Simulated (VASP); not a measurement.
# Si: RPA energy

Si, Fd-3m (no. 227), 2 atoms in the cell. PBE, RPA; PAW potentials Si_GW (PBE set).

Procedure: all-in-one.

## Input

INCAR.step1:
```
SYSTEM = Si
  ISMEAR = 0
  SIGMA = 0.05
  EDIFF = 1E-8
  PREC = Accurate
  LASPH = .TRUE.
  LREAL = .FALSE.
  LCHARG = .FALSE.
  ENCUT = 250
  GGA = PE
  LWAVE = .TRUE.
  ALGO = Normal
```

INCAR.step2, as INCAR.step1 but for:
```
- LWAVE = .TRUE.
- ALGO = Normal
+ ALGO = RPAR
+ NOMEGA = 12
+ LOPTICS = .TRUE.
+ LWAVE = .FALSE.
+ LFOCKSTD = .TRUE.
+ MAXMEM = 3000
+ LSINGLES = .TRUE.
```

KPOINTS:
```
k-points
0
Gamma
  3 3 3
```

POSCAR:
```
Si
1.0
    0.0000000000      2.7218511865      2.7218511865
    2.7218511865      0.0000000000      2.7218511865
    2.7218511865      2.7218511865      0.0000000000
Si
2
Direct
    0.5000000000      0.5000000000      0.5000000000
    0.7500000000      0.7500000000      0.7500000000
```

Commands (each step's output is kept before the next begins):
```
cat potpaw_PBE.64/Si_GW/POTCAR > POTCAR
cp INCAR.step1 INCAR
mpirun -np 4 vasp_std > vasp.out
cp INCAR.step2 INCAR
mpirun -np 4 vasp_std > vasp.out
```

## Result

- RPA correlation energy, extrapolated (eV): -12.661
- Correlation energy at the largest cutoff (eV): -12.166
- Total energy with exact exchange and no correlation (eV): -18.438
- Total energy in the RPA (eV): -31.098
- Singles (eV): -0.320
- Renormalised singles (eV): -0.320
- Gap of the starting orbitals on the mesh (eV): 0.70

Correlation energy against the response cutoff (eV per cell); the program extrapolates from these:

| ENCUTGW (eV) | Correlation energy |
|---|---|
| 166.7 | -12.17 |
| 158.7 | -12.13 |
| 151.2 | -12.09 |
| 144 | -12.05 |
| 137.1 | -12 |
| 130.6 | -11.94 |
| 124.4 | -11.89 |
| 118.4 | -11.84 |

Limits: The cell's absolute correlation energy isn't converged; only differences at like settings carry meaning.

VASP 6.6.1 took 24 s on 4 cores (Intel Xeon 6975P-C (Granite Rapids)), a shared host.
